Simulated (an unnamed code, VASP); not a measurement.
**Cross-check of SrZrO3 between VASP and the unnamed code**

One calculation is typed for both programs; each brings its own data sets. How far apart do they land? The cell is taken from a series of runs on this material, whose earlier steps may have relaxed, scaled, displaced or heated it; both programs get it as it stands.

Method: plane waves, with VASP 6.6.1 beside it; PBE0, in the unnamed code.

### 1. Set-up

Symmetry: P4mm, No. 99, tetragonal system. Conventional cell: a = 4.177 Å, b = 4.177 Å, c = 4.275 Å, α = 90.00°, β = 90.00°, γ = 90.00°. Nearest to Sr lie 12 O at 2.68 to 3.34 Å. Nearest to Zr lie 6 O at 2.03 to 2.25 Å. Nearest to O lie 2 Zr at 2.03 to 2.25 Å and 4 Sr at 2.97 Å. Nearest to O lie 2 Zr at 2.10 Å and 4 Sr at 2.68 to 3.34 Å. Farther neighbours and most contacts between anions are not listed.

Structure file:

```
Sr Zr O
1.0
     4.17686    0.00000    0.00000
     0.00000    4.17686    0.00000
     0.00000    0.00000    4.27499
Sr Zr O
1 1 3
Direct
  0.50000 0.50000 0.55898
  0.00000 0.00000 0.00460
  0.00000 0.00000 0.47900
  0.50000 0.00000 0.95071
  0.00000 0.50000 0.95071
```

### 2. VASP: single point, PBE0

With cell and atoms fixed, the geometry can't cause a difference; cores, projectors, grids and the points listed under the comparison can.

Lines of VASP's logs that name or quote its potential files are left out.

The run reads the wave functions of an earlier VASP run, which isn't shown here.

Contents of INCAR:

```
SYSTEM = SrZrO3
PREC = Accurate
ENCUT = 520
EDIFF = 1E-06
NELM = 100
ISMEAR = 0
SIGMA = 0.01
LREAL = .FALSE.
ALGO = Normal
LHFCALC = .TRUE.
AEXX = 0.25
GGA = PE
LASPH = .TRUE.
NBANDS = 26
PRECFOCK = Fast
LORBIT = 11
LWAVE = .FALSE.
LCHARG = .FALSE.
KPAR = 8
ISIF = 2
```

Contents of POSCAR:

```
SrZrO3
1.0
    4.1768610000      0.0000000000      0.0000000000
    0.0000000000      4.1768610000      0.0000000000
    0.0000000000      0.0000000000      4.2749880000
Sr Zr O
1 1 3
Direct
    0.5000000000      0.5000000000      0.5589840000
    0.0000000000      0.0000000000      0.0045990000
    0.0000000000      0.0000000000      0.4790020000
    0.5000000000      0.0000000000      0.9507080000
    0.0000000000      0.5000000000      0.9507080000
```

Contents of KPOINTS:

```
Automatic mesh
0
Gamma
4 4 4
0 0 0
```

Potentials, in the order of the species: Sr_sv, Zr_sv and O (PBE family, release 64).

On the command line:

```bash
> mpirun -np 8 vasp_std
```

Numbers of over 12 decimals in the logs are rounded to 6 here.

What it wrote:

```text
[banner, memory and clock lines left out]
running    8 mpi-ranks, on    1 nodes
 distrk:  each k-point on    1 cores,    8 groups
 distr:  one band on    1 cores,    1 groups

 POSCAR found type information on POSCAR SrZrO
 POSCAR found :  3 types and       5 ions
|                                                                             |
|           W    W    AA    RRRRR   N    N  II  N    N   GGGG   !!!           |
|           W    W   A  A   R    R  NN   N  II  NN   N  G    G  !!!           |
|           W    W  A    A  R    R  N N  N  II  N N  N  G       !!!           |
|           W WW W  AAAAAA  RRRRR   N  N N  II  N  N N  G  GGG   !            |
|           WW  WW  A    A  R   R   N   NN  II  N   NN  G    G                |
|           W    W  A    A  R    R  N    N  II  N    N   GGGG   !!!           |
|                                                                             |
|     For optimal performance we recommend to set                             |
|       NCORE = 2 up to number-of-cores-per-socket                            |
|     NCORE specifies how many cores store one orbital (NPAR=cpu/NCORE).      |
|     This setting can greatly improve the performance of VASP for DFT.       |
|     The default, NCORE=1 might be grossly inefficient on modern             |
|     multi-core architectures or massively parallel machines. Do your        |
|     Unfortunately you need to use the default for GW and RPA                |
|     calculations (for HF NCORE is supported but not extensively tested      |
|     yet).                                                                   |
|                                                                             |

 LDA part: xc-table for (Slater+PW92), standard interpolation
 found WAVECAR, reading the header
 POSCAR, INCAR and KPOINTS ok, starting setup
 FFT: planning ... GRIDC
 FFT: planning ... GRID_SOFT
 FFT: planning ... GRID
 reading WAVECAR
 the WAVECAR file was read successfully
 initial charge from wavefunction
 entering main loop
       N       E                     dE             d eps       ncg     rms          rms(c)
DAV:   1    -0.521695765965E+02   -0.52170E+02   -0.12197E+00  1008   0.922E+00    0.320E+00
DAV:   2    -0.521650012648E+02    0.45753E-02   -0.88022E-02  1232   0.239E+00    0.215E+00
DAV:   3    -0.521547343393E+02    0.10267E-01   -0.34473E-02  1082   0.130E+00    0.108E+00
DAV:   4    -0.521544189326E+02    0.31541E-03   -0.58081E-03  1340   0.466E-01    0.557E-01
DAV:   5    -0.521538036814E+02    0.61525E-03   -0.14613E-03  1184   0.244E-01    0.295E-01
DAV:   6    -0.521537372429E+02    0.66438E-04   -0.32992E-04  1236   0.121E-01    0.166E-01
DAV:   7    -0.521537011583E+02    0.36085E-04   -0.29947E-05  1486   0.455E-02    0.933E-02
DAV:   8    -0.521536916336E+02    0.95248E-05   -0.20842E-05  1208   0.302E-02    0.515E-02
DAV:   9    -0.521536901486E+02    0.14849E-05   -0.46463E-06  1072   0.169E-02    0.294E-02
DAV:  10    -0.521536898456E+02    0.30298E-06   -0.15989E-06   808   0.115E-02
   1 F= -.52153690E+02 E0= -.52153690E+02  d E =-.146469-115
```

Hardware: 8 MPI ranks of AMD EPYC 9R45 (Zen 5), shared host.

From OUTCAR (step 2):

```text
ion  position               nearest neighbor table
   1  0.500  0.500  0.559-   4 2.68   5 2.68   4 2.68   5 2.68   3 2.97   3 2.97   3 2.97   3 2.97
                             4 3.34   5 3.34   5 3.34   4 3.34   2 3.51   2 3.51   2 3.51   2 3.51
   2  0.000  0.000  0.005-   3 2.03   4 2.10   5 2.10   5 2.10   4 2.10   3 2.25   1 3.51   1 3.51
                             1 3.51   1 3.51   1 3.79   1 3.79   1 3.79   1 3.79
   3  0.000  0.000  0.479-   2 2.03   2 2.25   1 2.97   1 2.97   1 2.97   1 2.97
   4  0.500  0.000  0.951-   2 2.10   2 2.10   1 2.68   1 2.68   1 3.34   1 3.34
   5  0.000  0.500  0.951-   2 2.10   2 2.10   1 2.68   1 2.68   1 3.34   1 3.34

  LATTYP: Found a simple tetragonal cell.
 ALAT       =     4.1768610000
 C/A-ratio  =     1.0234930011

 Subroutine GETGRP returns: Found  8 space group operations
 (whereof  8 operations were pure point group operations)

The static configuration has the point symmetry C_4v.

 Found     18 irreducible k-points:

   k-points           NKPTS =     18   k-points in BZ     NKDIM =     64   number of bands    NBANDS=     26

   dimension x,y,z NGX =    32 NGY =   32 NGZ =   32
   dimension x,y,z NGXF=    64 NGYF=   64 NGZF=   64

   ENCUT  =  520.0 eV  38.22 Ry    6.18 a.u.   7.77  7.77  7.95*2*pi/ulx,y,z

   NELECT =      40.0000    total number of electrons

 k-points in reciprocal lattice and weights: Automatic mesh
   0.00000000  0.00000000  0.00000000       0.016
   0.25000000  0.00000000  0.00000000       0.062
   0.50000000  0.00000000  0.00000000       0.031
   0.25000000  0.25000000  0.00000000       0.062
   0.50000000  0.25000000  0.00000000       0.062
   0.50000000  0.50000000  0.00000000       0.016
   0.00000000  0.00000000  0.25000000       0.031
   0.25000000  0.00000000  0.25000000       0.125
   0.50000000  0.00000000  0.25000000       0.062
[...]
0.50000000  0.25000000  0.50000000       0.062
   0.50000000  0.50000000  0.50000000       0.016

  exchange ACFDT corr.  =         0.00000000  see jH, gK, PRB 81, 115126

 average (electrostatic) potential at core
       1 -31.2110       2 -73.6505       3 -63.0248       4 -63.1617       5 -63.1617

 E-fermi :   2.0815

 k-point     1 :       0.0000    0.0000    0.0000
  band No.  band energies     occupation
    ...
     16       0.8443      2.00000
     17       0.8443      2.00000
     18       1.3199      2.00000
     19       1.3199      2.00000
     20       1.4492      2.00000
     21       7.5129      0.00000
     22       8.0933      0.00000
     23       8.0933      0.00000
     24       8.4064      0.00000
     25       9.6950      0.00000
    ...

 k-point     2 :       0.2500    0.0000    0.0000
  band No.  band energies     occupation
    ...
     16       0.4402      2.00000
     17       0.5514      2.00000
     18       0.6417      2.00000
     19       1.1654      2.00000
     20       1.3902      2.00000
     21       8.1118      0.00000
     22       8.6094      0.00000
     23       8.7607      0.00000
     24       9.4941      0.00000
     25      10.2618      0.00000
    ...

 k-point     3 :       0.5000    0.0000    0.0000
  band No.  band energies     occupation
    ...
     16      -0.0132      2.00000
     17       0.0281      2.00000
     18       0.4550      2.00000
     19       1.0974      2.00000
     20       1.3174      2.00000
     21       8.3599      0.00000
     22       9.4953      0.00000
     23       9.8241      0.00000
     24      10.8309      0.00000
     25      11.0601      0.00000
    ...

  Total       -2.8707383     -2.8707383     -2.9483235      0.0000000      0.0000000      0.0000000
  in kB      -61.6693317    -61.6693317    -63.3360200      0.0000000      0.0000000      0.0000000
  external PRESSURE =     -62.2248944 kB  Pullay stress =       0.0000000 kB

  energy-cutoff  :      520.00
  volume of cell :       74.58
      direct lattice vectors                 reciprocal lattice vectors
     4.176861000  0.000000000  0.000000000     0.239414240  0.000000000  0.000000000
     0.000000000  4.176861000  0.000000000     0.000000000  0.239414240  0.000000000
     0.000000000  0.000000000  4.274988000     0.000000000  0.000000000  0.233918785

 POSITION                                       TOTAL-FORCE (eV/Angst)
 -----------------------------------------------------------------------------------
      2.08843      2.08843      2.38965        -0.000000     -0.000000      0.053623
      0.00000      0.00000      0.01966         0.000000     -0.000000     -0.029117
      0.00000      0.00000      2.04773        -0.000000     -0.000000     -0.248000
      2.08843      0.00000      4.06427        -0.000000      0.000000      0.111747
      0.00000      2.08843      4.06427        -0.000000     -0.000000      0.111747
 -----------------------------------------------------------------------------------
    total drift:                               -0.000004      0.000005     -0.000538

  FREE ENERGIE OF THE ION-ELECTRON SYSTEM (eV)
  ---------------------------------------------------
  free  energy   TOTEN  =       -52.1536898456 eV

  energy  without entropy=      -52.1536898456  energy(sigma->0) =      -52.15368985

 total charge
# of ion       s       p       d       tot
------------------------------------------
    1        1.994   5.826   0.146   7.965
    2        2.192   6.082   1.311   9.585
    3        1.563   3.493   0.000   5.056
    4        1.564   3.518   0.000   5.081
    5        1.564   3.518   0.000   5.081
--------------------------------------------------
tot          8.876  22.436   1.457  32.769

[... 3 further parts left out ...]
```

The run ends at a pressure of -6.22 GPa, with forces up to 0.25 eV/Å.

(Part 1 of 2 ends here.)

[Lines on the potential files, build, host, timing and source positions are cut from VASP's logs without a mark.]

[Logs are printed without paths, hosts, clocks, repeated set-up lines and the standing remarks that a program may print on its own settings, such as how far it seeks lower states.]

[Hosts, paths, dates, database ids (printed as entryN), source tags and the programs' standing remarks are cut or masked in the printed files.]

[VASP runs that did not converge can be left out without a line of their own.]
